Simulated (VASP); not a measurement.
# Sn3Bi (Pm-3m) in VASP: a series of runs

Sn3Bi is run at these levels: r2SCAN; tasks: single point.

All numbers are computed with VASP 6.6.1; they aren't measurements. Logs are shortened: lines on timing, memory, paths and dates and some standing lists are left out, and cuts for length are marked.

## Step 1: The cell of the first run

It takes space group Pm-3m (No. 221, cubic). The conventional cell has a = 4.944 Å, b = 4.944 Å, c = 4.944 Å, α = 90.00°, β = 90.00°, γ = 90.00°. Sn (site symmetry 4/mmm) has 8 Sn at 3.50 Å and 4 Bi at 3.50 Å within 4.6 Å. Bi (site symmetry m-3m) has 12 Sn at 3.50 Å within 4.6 Å.

## Step 2: Single point, r2SCAN (30.22 Å³/atom)

File POSCAR:

```
Sn3Bi
1.0
    4.9444759192      0.0000000000      0.0000000000
    0.0000000000      4.9444759192      0.0000000000
    0.0000000000      0.0000000000      4.9444759192
Sn Bi
3 1
Direct
    0.0000000000      0.5000000000      0.5000000000
    0.5000000000      0.0000000000      0.5000000000
    0.5000000000      0.5000000000      0.0000000000
    0.0000000000      0.0000000000      0.0000000000
```

File INCAR.step1:

```
PREC = Accurate ; ENCUT = 520
ISMEAR = 0 ; SIGMA = 0.1
LREAL = F ; LASPH = T
NELM = 80 ; NBANDS = 36
GGA = PE ; ALGO = Normal
EDIFF = 1E-4 ; LWAVE = T
LCHARG = F
```

File INCAR.step2:

```
PREC = Accurate ; ENCUT = 520
EDIFF = 1E-6 ; ISMEAR = 0
SIGMA = 0.1 ; LREAL = F
LASPH = T ; NELM = 80
ALGO = Normal ; ISIF = 2
LWAVE = F ; LCHARG = F
METAGGA = R2SCAN ; LMIXTAU = T
NBANDS = 36 ; ISTART = 1
```

File KPOINTS:

```
regular mesh
0
Gamma
  10 10 10
```

Potentials or basis: VASP PAW PBE potentials, release 64 (Sn_d, Bi_d).

Launch:

```sh
$ cat potpaw_PBE.64/Sn_d/POTCAR potpaw_PBE.64/Bi_d/POTCAR > POTCAR
$ cp INCAR.step1 INCAR
$ mpirun -np 1 vasp_std > vasp.out
$ cp INCAR.step2 INCAR
$ mpirun -np 1 vasp_std > vasp.out
```

OUTCAR:

```text
PREC = Accurate
   ENCUT = 520
   EDIFF = 1E-6
   ISMEAR = 0
   LREAL = F
   LASPH = T
   NELM = 80
   ISIF = 2
   METAGGA = R2SCAN
   ISTART = 1

 ion  position               nearest neighbor table
   1  0.000  0.500  0.500-   2 3.50   3 3.50   4 3.50   3 3.50   4 3.50   2 3.50   4 3.50   4 3.50
                             2 3.50   3 3.50   3 3.50   2 3.50
   2  0.500  0.000  0.500-   1 3.50   3 3.50   4 3.50   3 3.50   4 3.50   1 3.50   3 3.50   3 3.50
                             1 3.50   4 3.50   4 3.50   1 3.50
   3  0.500  0.500  0.000-   1 3.50   2 3.50   4 3.50   1 3.50   2 3.50   2 3.50   4 3.50   2 3.50
                             1 3.50   4 3.50   1 3.50   4 3.50
   4  0.000  0.000  0.000-   1 3.50   2 3.50   3 3.50   1 3.50   2 3.50   1 3.50   3 3.50   1 3.50
                             2 3.50   3 3.50   2 3.50   3 3.50

  LATTYP: Found a simple cubic cell.
 ALAT       =     4.9444759192

  Lattice vectors:

 A1 = (   4.9444759192,   0.0000000000,   0.0000000000)
 A2 = (   0.0000000000,   4.9444759192,   0.0000000000)
 A3 = (   0.0000000000,   0.0000000000,   4.9444759192)

Analysis of symmetry for initial positions (statically):
=====================================================================
 Subroutine PRICEL returns:
 Original cell was already a primitive cell.

 Routine SETGRP: Setting up the symmetry group for a
 simple cubic supercell.

 Subroutine GETGRP returns: Found 48 space group operations
 (whereof 48 operations were pure point group operations)
 out of a pool of 48 trial point group operations.

The static configuration has the point symmetry O_h .

Analysis of symmetry for dynamics (positions and initial velocities):
=====================================================================
 Subroutine PRICEL returns:
 Original cell was already a primitive cell.

 Routine SETGRP: Setting up the symmetry group for a
 simple cubic supercell.

 Subroutine GETGRP returns: Found 48 space group operations
 (whereof 48 operations were pure point group operations)
 out of a pool of 48 trial point group operations.

The dynamic configuration has the point symmetry O_h .

 Subroutine INISYM returns: Found 48 space group operations
 (whereof 48 operations are pure point group operations),
 and found     1 'primitive' translations

----------------------------------------------------------------------------------------

                                     Primitive cell

  volume of cell :     120.8818

  direct lattice vectors                    reciprocal lattice vectors
[... 82 lines left out ...]
   PREC   = accura    normal or accurate (medium, high low for compatibility)
   ISTART =      1    job   : 0-new  1-cont  2-samecut
   ICHARG =      0    charge: 1-file 2-atom 10-const
   ISPIN  =      1    spin polarized calculation?
   LNONCOLLINEAR =      F non collinear calculations
   LSORBIT =      F    spin-orbit coupling
   LASPH  =      T    aspherical Exc in radial PAW
   ENCUT  =  520.0 eV  38.22 Ry    6.18 a.u.   9.19  9.19  9.19*2*pi/ulx,y,z
   NELM   =     80;   NELMIN=  2; NELMDL=  0     # of ELM steps
   EDIFF  = 0.1E-05   stopping-criterion for ELM
   LREAL  =      F    real-space projection
[... 7 lines left out ...]
   TEBEG  =    0.0;   TEEND  =   0.0 temperature during run
   PSTRESS=    0.0 pullay stress
   NELECT =      57.0000    total number of electrons
   NUPDOWN=      -1.0000    fix difference up-down
   EMIN   =  10.00;   EMAX   =-10.00  energy-range for DOS
   EFERMI =   0.00;   METHOD = LEGACY
   ISMEAR =     0;   SIGMA  =   0.10  broadening in eV -4-tet -1-fermi 0-gaus
   EFERMI_NEDOS =   21; number of points for ismear=-14 and -15
   IALGO  =     38    algorithm
   IMIX   =      4    mixing-type and parameters
     AMIX     =   0.40;   BMIX     =  1.00
     AMIX_MAG =   1.60;   BMIX_MAG =  1.00
  volume/ion in A,a.u.               =      30.22       203.94
  Fermi-wavevector in a.u.,A,eV,Ry     =   1.274225  2.407936 22.091097  1.623650
  Thomas-Fermi vector in A             =   2.407005
   LORBIT       =      0    0 simple, 1 ext, 2 COOP (PROOUT), +10 PAW based schemes
   METAGGA = R2SCAN    functional components
   LHFCALC =     F    Hartree Fock is set to
   AEXX    =    0.0000 exact exchange contribution
   IVDW    =     0    specifies the selected vdW correction
   LEPSILON=     F    determine dielectric tensor
   LRPA    =     F    only Hartree local field effects (RPA)
 non-spin polarized calculation
 Gauss-broadening in eV      SIGMA  =   0.10
  energy-cutoff  :      520.00
  volume of cell :      120.88
 maximum number of plane-waves:      3278
 NGX is ok and might be reduce to    40
   NGX = 19   NGY = 19   NGZ = 19

 number of electron      56.9999971 magnetization

 Free energy of the ion-electron system (eV)
  ---------------------------------------------------
  ext. energy  EPLUGINS =         0.00000000
  ---------------------------------------------------
  free energy    TOTEN  =      -131.68908142 eV

  energy without entropy =     -131.67357721  energy(sigma->0) =     -131.68132931

 E-fermi :   7.3070     XC(G=0): -10.8496

 val. band max:        7.2896745115   @ k =   0.4000   0.0000   0.0000
 cond. band min:       7.3114279867   @ k =   0.2000   0.2000   0.1000
 fundamental gap:      0.0217534752
 Fermi energy:         7.3069711679

 k-point     1 :       0.0000    0.0000    0.0000
  band No.  band energies     occupation
      1     -16.3156      2.00000
      2     -16.3156      2.00000
      3     -16.3156      2.00000
      4     -16.3139      2.00000
      5     -16.3139      2.00000
      6     -15.1142      2.00000
[... 925 lines left out ...]
     35      12.3127      0.00000
     36      12.9123      0.00000

 [... further k-points ...]
[... 5 lines left out ...]
  --------------------------------------------------------------------------------------
  -------------------------------------------------------------------------------------
  Total       -1.9434516     -1.9434516     -1.9434516     -0.0000000     -0.0000000      0.0000000
  in kB      -25.7586746    -25.7586746    -25.7586746     -0.0000000     -0.0000000      0.0000000
  external PRESSURE =     -25.7586746 kB  Pullay stress =       0.0000000 kB

 VOLUME and BASIS-vectors are now :
 -----------------------------------------------------------------------------
  energy-cutoff  :      520.00
  volume of cell :      120.88
      direct lattice vectors                 reciprocal lattice vectors
     4.944475919  0.000000000  0.000000000     0.202245904  0.000000000  0.000000000
     0.000000000  4.944475919  0.000000000     0.000000000  0.202245904  0.000000000
     0.000000000  0.000000000  4.944475919     0.000000000  0.000000000  0.202245904

 POSITION                                       TOTAL-FORCE (eV/Angst)
 -----------------------------------------------------------------------------------
      0.00000      2.47224      2.47224         0.000000      0.000000      0.000000
      2.47224      0.00000      2.47224         0.000000      0.000000      0.000000
      2.47224      2.47224      0.00000         0.000000      0.000000      0.000000
      0.00000      0.00000      0.00000         0.000000      0.000000      0.000000
 -----------------------------------------------------------------------------------
    total drift:                               -0.000000     -0.000000     -0.000000

  FREE ENERGIE OF THE ION-ELECTRON SYSTEM (eV)
  ---------------------------------------------------
  free  energy   TOTEN  =      -131.6890814183 eV

  energy  without entropy=     -131.6735772107  energy(sigma->0) =     -131.68132931
```

Run time: 6.5 min. Hardware: 1 thread of Intel Xeon Platinum 8488C (Sapphire Rapids), shared host; peak memory 0.39 GiB.

Results:

```yaml
Free_energy: -131.6891 eV
Pressure: -2.6 GPa
Band_gap_on_the_k_mesh: zero (an odd number of electrons rules out a gap without spin polarisation)
```

Caveat: the PAW data sets were made with another functional, which shifts forces and pressure a little; spin-orbit coupling is left out, which moves the levels of the heavy elements.

[end of part 1 of 2]

The gap in the log of VASP goes by the Fermi energy; the results here count the filled bands.